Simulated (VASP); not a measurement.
# Si (Fd-3m) in VASP: a series of runs

The runs below take Si through single point, with LDA.

All numbers are computed with VASP 6.6.1; they aren't measurements. Logs are shortened: lines on timing, memory, paths and dates and some standing lists are left out, and cuts for length are marked.

## (1) The undisturbed crystal

It takes space group Fd-3m (No. 227, cubic). The conventional cell has a = 5.402 Å, b = 5.402 Å, c = 5.402 Å, α = 90.00°, β = 90.00°, γ = 90.00°. Si (site symmetry -43m) is surrounded by 4 Si at 2.34 Å.

## (2) Single point, LDA (mode 4 frozen in at +0.000 Å, equal normal strain along x and y -0.0267)

Contents of INCAR:

```
SYSTEM = Si
PREC = Accurate
ENCUT = 520
EDIFF = 1E-7
ISMEAR = 0
SIGMA = 0.05
LREAL = .False.
LASPH = .True.
NELM = 100
ALGO = Normal
ISIF = 2
LWAVE = .False.
LCHARG = .True.
LELF = .True.
LVHAR = .True.
NBANDS = 11
```

Contents of KPOINTS:

```
Automatic mesh
0
Gamma
  12 12 12
  0 0 0
```

Contents of POSCAR:

```
Si
1.0
    0.0000000000      2.6288575915      2.7009735863
    2.6288575915      0.0000000000      2.7009735863
    2.6288575915      2.6288575915      0.0000000000
Si
2
Direct
    0.5000000000      0.5000000000      0.5000000000
    0.7500000000      0.7500000000      0.7500000000
```

Potentials or basis: VASP PAW LDA potentials, release 64 (Si).

Launch:

```sh
$ cat potpaw_LDA.64/Si/POTCAR > POTCAR
$ mpirun -np 1 vasp_std > vasp.out
```

OUTCAR:

```text
SYSTEM = Si
   PREC = Accurate
   ENCUT = 520
   EDIFF = 1E-7
   ISMEAR = 0
   LREAL = .False.
   LASPH = .True.
   NELM = 100
   ISIF = 2

 ion  position               nearest neighbor table
   1  0.500  0.500  0.500-   2 2.30   2 2.30   2 2.30   2 2.30
   2  0.750  0.750  0.750-   1 2.30   1 2.30   1 2.30   1 2.30

  LATTYP: Found a body centered tetragonal cell.
 ALAT       =     3.7177660594
 C/A-ratio  =     1.4530089000

  Lattice vectors:

 A1 = (  -2.6288575915,   0.0000000000,   2.7009735863)
 A2 = (   2.6288575915,   0.0000000000,   2.7009735863)
 A3 = (   0.0000000000,   2.6288575915,  -2.7009735863)

Analysis of symmetry for initial positions (statically):
=====================================================================
 Subroutine PRICEL returns:
 Original cell was already a primitive cell.

 Routine SETGRP: Setting up the symmetry group for a
 body centered tetragonal supercell.

 Subroutine GETGRP returns: Found 16 space group operations
 (whereof  8 operations were pure point group operations)
 out of a pool of 16 trial point group operations.

The static configuration has the point symmetry D_2d.
 The point group associated with its full space group is D_4h.

Analysis of symmetry for dynamics (positions and initial velocities):
=====================================================================
 Subroutine PRICEL returns:
 Original cell was already a primitive cell.

 Routine SETGRP: Setting up the symmetry group for a
 body centered tetragonal supercell.

 Subroutine GETGRP returns: Found 16 space group operations
 (whereof  8 operations were pure point group operations)
 out of a pool of 16 trial point group operations.

The dynamic configuration has the point symmetry D_2d.
 The point group associated with its full space group is D_4h.

 Subroutine INISYM returns: Found 16 space group operations
 (whereof  8 operations are pure point group operations),
 and found     1 'primitive' translations

----------------------------------------------------------------------------------------

                                     Primitive cell

  volume of cell :      37.3323

  direct lattice vectors                    reciprocal lattice vectors
     0.000000000  2.628857592  2.700973586    -0.190196685  0.190196685  0.185118434
     2.628857592  0.000000000  2.700973586     0.190196685 -0.190196685  0.185118434
     2.628857592  2.628857592  0.000000000     0.190196685  0.190196685 -0.185118434

  length of vectors
     3.769104741  3.769104741  3.717766059     0.326524720  0.326524720  0.326524720

[... 90 lines left out ...]
   PSTRESS=    0.0 pullay stress
   NELECT =       8.0000    total number of electrons
   NUPDOWN=      -1.0000    fix difference up-down
   EMIN   =  10.00;   EMAX   =-10.00  energy-range for DOS
   EFERMI =   0.00;   METHOD = LEGACY
   ISMEAR =     0;   SIGMA  =   0.05  broadening in eV -4-tet -1-fermi 0-gaus
   EFERMI_NEDOS =   21; number of points for ismear=-14 and -15
   IALGO  =     38    algorithm
   IMIX   =      4    mixing-type and parameters
     AMIX     =   0.40;   BMIX     =  1.00
     AMIX_MAG =   1.60;   BMIX_MAG =  1.00
  volume/ion in A,a.u.               =      18.67       125.97
  Fermi-wavevector in a.u.,A,eV,Ry     =   0.979663  1.851295 13.058048  0.959739
  Thomas-Fermi vector in A             =   2.110533
   LORBIT       =      0    0 simple, 1 ext, 2 COOP (PROOUT), +10 PAW based schemes
   GGA     = CA    functional components
   LHFCALC =     F    Hartree Fock is set to
   AEXX    =    0.0000 exact exchange contribution
   IVDW    =     0    specifies the selected vdW correction
   LEPSILON=     F    determine dielectric tensor
   LRPA    =     F    only Hartree local field effects (RPA)
 non-spin polarized calculation
 Gauss-broadening in eV      SIGMA  =   0.05
  energy-cutoff  :      520.00
  volume of cell :       37.33
 maximum number of plane-waves:      1020
   NGX = 13   NGY = 13   NGZ = 13

 number of electron       7.9999999 magnetization

 Free energy of the ion-electron system (eV)
  ---------------------------------------------------
  ext. energy  EPLUGINS =         0.00000000
  ---------------------------------------------------
  free energy    TOTEN  =       -11.87695511 eV

  energy without entropy =      -11.87695299  energy(sigma->0) =      -11.87695405

 E-fermi :   6.6692     XC(G=0):  -9.8721

 val. band max:        6.5761429782   @ k =   0.0000   0.0000   0.0000
 cond. band min:       6.7702499155   @ k =   0.4167   0.0000   0.4167
 fundamental gap:      0.1941069373
 Fermi energy:         6.6691755212

 k-point     1 :       0.0000    0.0000    0.0000
  band No.  band energies     occupation
      1      -5.9415      2.00000
      2       6.3745      2.00000
      3       6.5761      1.99150
      4       6.5761      1.99150
      5       9.0330      0.00000
      6       9.0330      0.00000
      7       9.1245      0.00000
      8      10.5268      0.00000
      9      14.0028      0.00000
     10      14.4926      0.00000
     11      14.5321      0.00000
[... 309 lines left out ...]
 k-point    24 :      -0.4167    0.1667    0.0000
  band No.  band energies     occupation
      1      -3.1295      2.00000
      2      -0.5916      2.00000
      3       3.2045      2.00000
      4       4.9704      2.00000
      5       8.7952      0.00000
      6      10.5110      0.00000
      7      10.9840      0.00000
      8      14.8633      0.00000
      9      15.2086      0.00000
     10      15.3673      0.00000
     11      17.7688      0.00000

 [... further k-points ...]

------------------------ aborting loop because EDIFF is reached ----------------------------------------

  FORCE on cell =-STRESS in cart. coord.  units (eV):
  Direction    XX          YY          ZZ          XY          YZ          ZX
  --------------------------------------------------------------------------------------
  -------------------------------------------------------------------------------------
  Total        1.5854954      1.5854954      0.9496178      0.0000000      0.0000000      0.0000000
  in kB       68.0441988     68.0441988     40.7544431      0.0000000      0.0000000      0.0000000
  external PRESSURE =      58.9476136 kB  Pullay stress =       0.0000000 kB

 VOLUME and BASIS-vectors are now :
 -----------------------------------------------------------------------------
  energy-cutoff  :      520.00
  volume of cell :       37.33
      direct lattice vectors                 reciprocal lattice vectors
     0.000000000  2.628857592  2.700973586    -0.190196685  0.190196685  0.185118434
     2.628857592  0.000000000  2.700973586     0.190196685 -0.190196685  0.185118434
     2.628857592  2.628857592  0.000000000     0.190196685  0.190196685 -0.185118434

 POSITION                                       TOTAL-FORCE (eV/Angst)
 -----------------------------------------------------------------------------------
      2.62886      2.62886      2.70097         0.000000      0.000000      0.000000
      3.94329      3.94329      4.05146        -0.000000     -0.000000     -0.000000
 -----------------------------------------------------------------------------------
    total drift:                                0.000000      0.000000     -0.000000

  FREE ENERGIE OF THE ION-ELECTRON SYSTEM (eV)
  ---------------------------------------------------
  free  energy   TOTEN  =       -11.8769551134 eV

  energy  without entropy=      -11.8769529923  energy(sigma->0) =      -11.87695405
```

OSZICAR:

```text
N       E                     dE             d eps       ncg     rms          rms(c)
DAV:   1     0.774875566917E+01    0.77488E+01   -0.33858E+03  3594   0.596E+02
DAV:   2    -0.115959565275E+02   -0.19345E+02   -0.18548E+02  4837   0.881E+01
DAV:   3    -0.121826922760E+02   -0.58674E+00   -0.58485E+00  4620   0.137E+01
DAV:   4    -0.121873075186E+02   -0.46152E-02   -0.46147E-02  4359   0.151E+00
DAV:   5    -0.121873507313E+02   -0.43213E-04   -0.43212E-04  4550   0.136E-01    0.548E+00
DAV:   6    -0.119707765928E+02    0.21657E+00   -0.13431E-01  4081   0.145E+00    0.329E+00
DAV:   7    -0.118768677418E+02    0.93909E-01   -0.22690E-01  4074   0.195E+00    0.314E-01
DAV:   8    -0.118769840890E+02   -0.11635E-03   -0.92046E-03  4084   0.530E-01    0.900E-02
DAV:   9    -0.118769508946E+02    0.33194E-04   -0.25273E-04  4429   0.842E-02    0.665E-02
DAV:  10    -0.118769552517E+02   -0.43571E-05   -0.17951E-05  4191   0.248E-02    0.337E-02
DAV:  11    -0.118769551095E+02    0.14211E-06   -0.10794E-06  4260   0.553E-03    0.226E-03
DAV:  12    -0.118769551134E+02   -0.38727E-08   -0.22168E-08  2635   0.948E-04
   1 F= -.11876955E+02 E0= -.11876954E+02  d E =-.212113E-05
```

Wall time 76 s (1 thread of Intel Xeon Platinum 8259CL at 2.50GHz (Skylake/Cascade Lake), shared host); peak memory 0.16 GiB.

Results:

- Free energy: -11.8770 eV
- Pressure: 5.9 GPa
- Band gap on the k mesh: 0.19 eV, indirect (least direct gap 2.46 eV)

A k mesh can miss the band edges.

## (3) Single point, LDA (mode 4 frozen in at +0.000 Å, equal normal strain along x and y -0.0133)

Contents of INCAR:

```
SYSTEM = Si
PREC     = Accurate       ! precision mode
ENCUT    = 520            ! plane-wave cutoff, eV
EDIFF    = 1E-6           ! SCF threshold, eV
ISMEAR   = 0              ! smearing method
SIGMA    = 0.05           ! smearing width, eV
LREAL    = .False.        ! projectors in reciprocal space
LASPH    = .True.         ! aspherical terms in the spheres
NELM     = 100            ! most SCF steps
ALGO     = Normal         ! electronic algorithm
ISIF     = 2              ! what is computed and relaxed
LWAVE    = .False.        ! write WAVECAR
LCHARG   = .True.         ! write CHGCAR
GGA      = CA             ! functional
LELF     = .True.         ! ELF
LVHAR    = .True.       
NBANDS   = 11             ! bands
```

KPOINTS is that of step 2.

Contents of POSCAR:

```
Si
1.0
    0.0000000000      2.6650506376      2.7009735863
    2.6650506376      0.0000000000      2.7009735863
    2.6650506376      2.6650506376      0.0000000000
Si
2
Direct
    0.5000000000      0.5000000000      0.5000000000
    0.7500000000      0.7500000000      0.7500000000
```

Potentials or basis: VASP PAW LDA potentials, release 64 (Si).

Launch:

```sh
$ cat potpaw_LDA.64/Si/POTCAR > POTCAR
$ mpirun -np 1 vasp_std > vasp.out
```

It took 67 s on 1 thread of Intel Xeon Platinum 8259CL at 2.50GHz (Skylake/Cascade Lake), shared host; peak memory 0.16 GiB.

It converged, with:

```
Free energy            : -11.9092 eV
Pressure               : 2.8 GPa
Band gap on the k mesh : 0.32 eV, indirect (least direct gap 2.49 eV)
```

Stress tensor (GPa, compression positive):
```
3.23 0.00 0.00
0.00 3.23 0.00
0.00 0.00 1.90
```

Levels at points of the mesh, in eV from the valence-band top:
```
           k point  band 1  band 2  band 3  band 4  band 5  band 6  band 7  band 8  band 9
(0.00, 0.00, 0.00)  -12.29   -0.10    0.00    0.00    2.49    2.49    2.54    3.67    7.59
(0.50, 0.00, 0.00)   -9.84   -7.23   -1.33   -1.20    1.54    3.19    3.30    7.55   10.52
(0.50, 0.50, 0.00)   -8.04   -8.04   -2.93   -2.93    0.56    0.56   10.33   10.33   10.99
(0.50, 0.00, 0.50)   -7.96   -7.96   -3.03   -3.03    0.45    0.45   10.27   10.27   11.08
```

## (4) Single point, LDA (mode 4 frozen in at +0.000 Å, equal normal strain along x and y +0.0133)

Contents of INCAR:

```
SYSTEM = Si
PREC = Accurate
ENCUT = 520
EDIFF = 1E-7
ISMEAR = 0
SIGMA = 0.05
LREAL = .False.
LASPH = .True.
NELM = 80
ALGO = Normal
ISIF = 2
LWAVE = .False.
LCHARG = .True.
LELF = .True.
LVHAR = .True.
NBANDS = 11
```

Contents of KPOINTS:

```
regular mesh
0
Gamma
  12 12 12
  0 0 0
```

Contents of POSCAR:

```
Si
1.0
    0.0000000000      2.7368965350      2.7009735863
    2.7368965350      0.0000000000      2.7009735863
    2.7368965350      2.7368965350      0.0000000000
Si
2
Direct
    0.5000000000      0.5000000000      0.5000000000
    0.7500000000      0.7500000000      0.7500000000
```

Launch:

```sh
$ cat potpaw_LDA.64/Si/POTCAR > POTCAR
$ mpirun -np 1 vasp_std > vasp.out
```

Run time: 100 s. Hardware: 1 thread of Intel Xeon Platinum 8259CL at 2.50GHz (Skylake/Cascade Lake), shared host; peak memory 0.17 GiB.

Results (log left out):

| Property | Result |
| --- | --- |
| Free energy | -11.9106 eV |
| Pressure | -2.4 GPa |
| Band gap on the k mesh | 0.35 eV, indirect (least direct gap 2.43 eV) |

Stress tensor (GPa, compression positive):
```
-2.79  0.00  0.00
 0.00 -2.79  0.00
 0.00  0.00 -1.55
```

Levels at points of the mesh, in eV from the valence-band top:
| k point | band 1 | band 2 | band 3 | band 4 | band 5 | band 6 | band 7 | band 8 |
| --- | --- | --- | --- | --- | --- | --- | --- | --- |
| (0.00, 0.00, 0.00) | -11.95 | -0.09 | -0.09 | 0.00 | 2.43 | 2.48 | 2.48 | 3.03 |
| (0.50, 0.00, 0.00) | -9.63 | -7.00 | -1.31 | -1.19 | 1.32 | 3.19 | 3.29 | 7.44 |
| (0.50, 0.50, 0.00) | -7.79 | -7.79 | -2.95 | -2.95 | 0.49 | 0.49 | 9.82 | 9.82 |
| (0.50, 0.00, 0.50) | -7.87 | -7.87 | -2.85 | -2.85 | 0.60 | 0.60 | 9.81 | 9.81 |

A k mesh can miss the band edges.

## (5) Summary

| cell | gap on the mesh (eV) | pressure (GPa) |
| --- | --- | --- |
| mode 4 frozen in at +0.000 Å, equal normal strain along x and y -0.0267 | 0.19 | 5.9 |
| mode 4 frozen in at +0.000 Å, equal normal strain along x and y -0.0133 | 0.32 | 2.8 |
| mode 4 frozen in at +0.000 Å, equal normal strain along x and y +0.0133 | 0.35 | -2.4 |

Alike in all rows: task single point; level LDA; potentials or basis VASP PAW LDA potentials, release 64 (Si); no spin polarisation; k mesh 12 × 12 × 12; cutoff (eV) 520; smearing gaussian 0.05 eV.

Absolute energies hang on the potentials; compare differences alone.
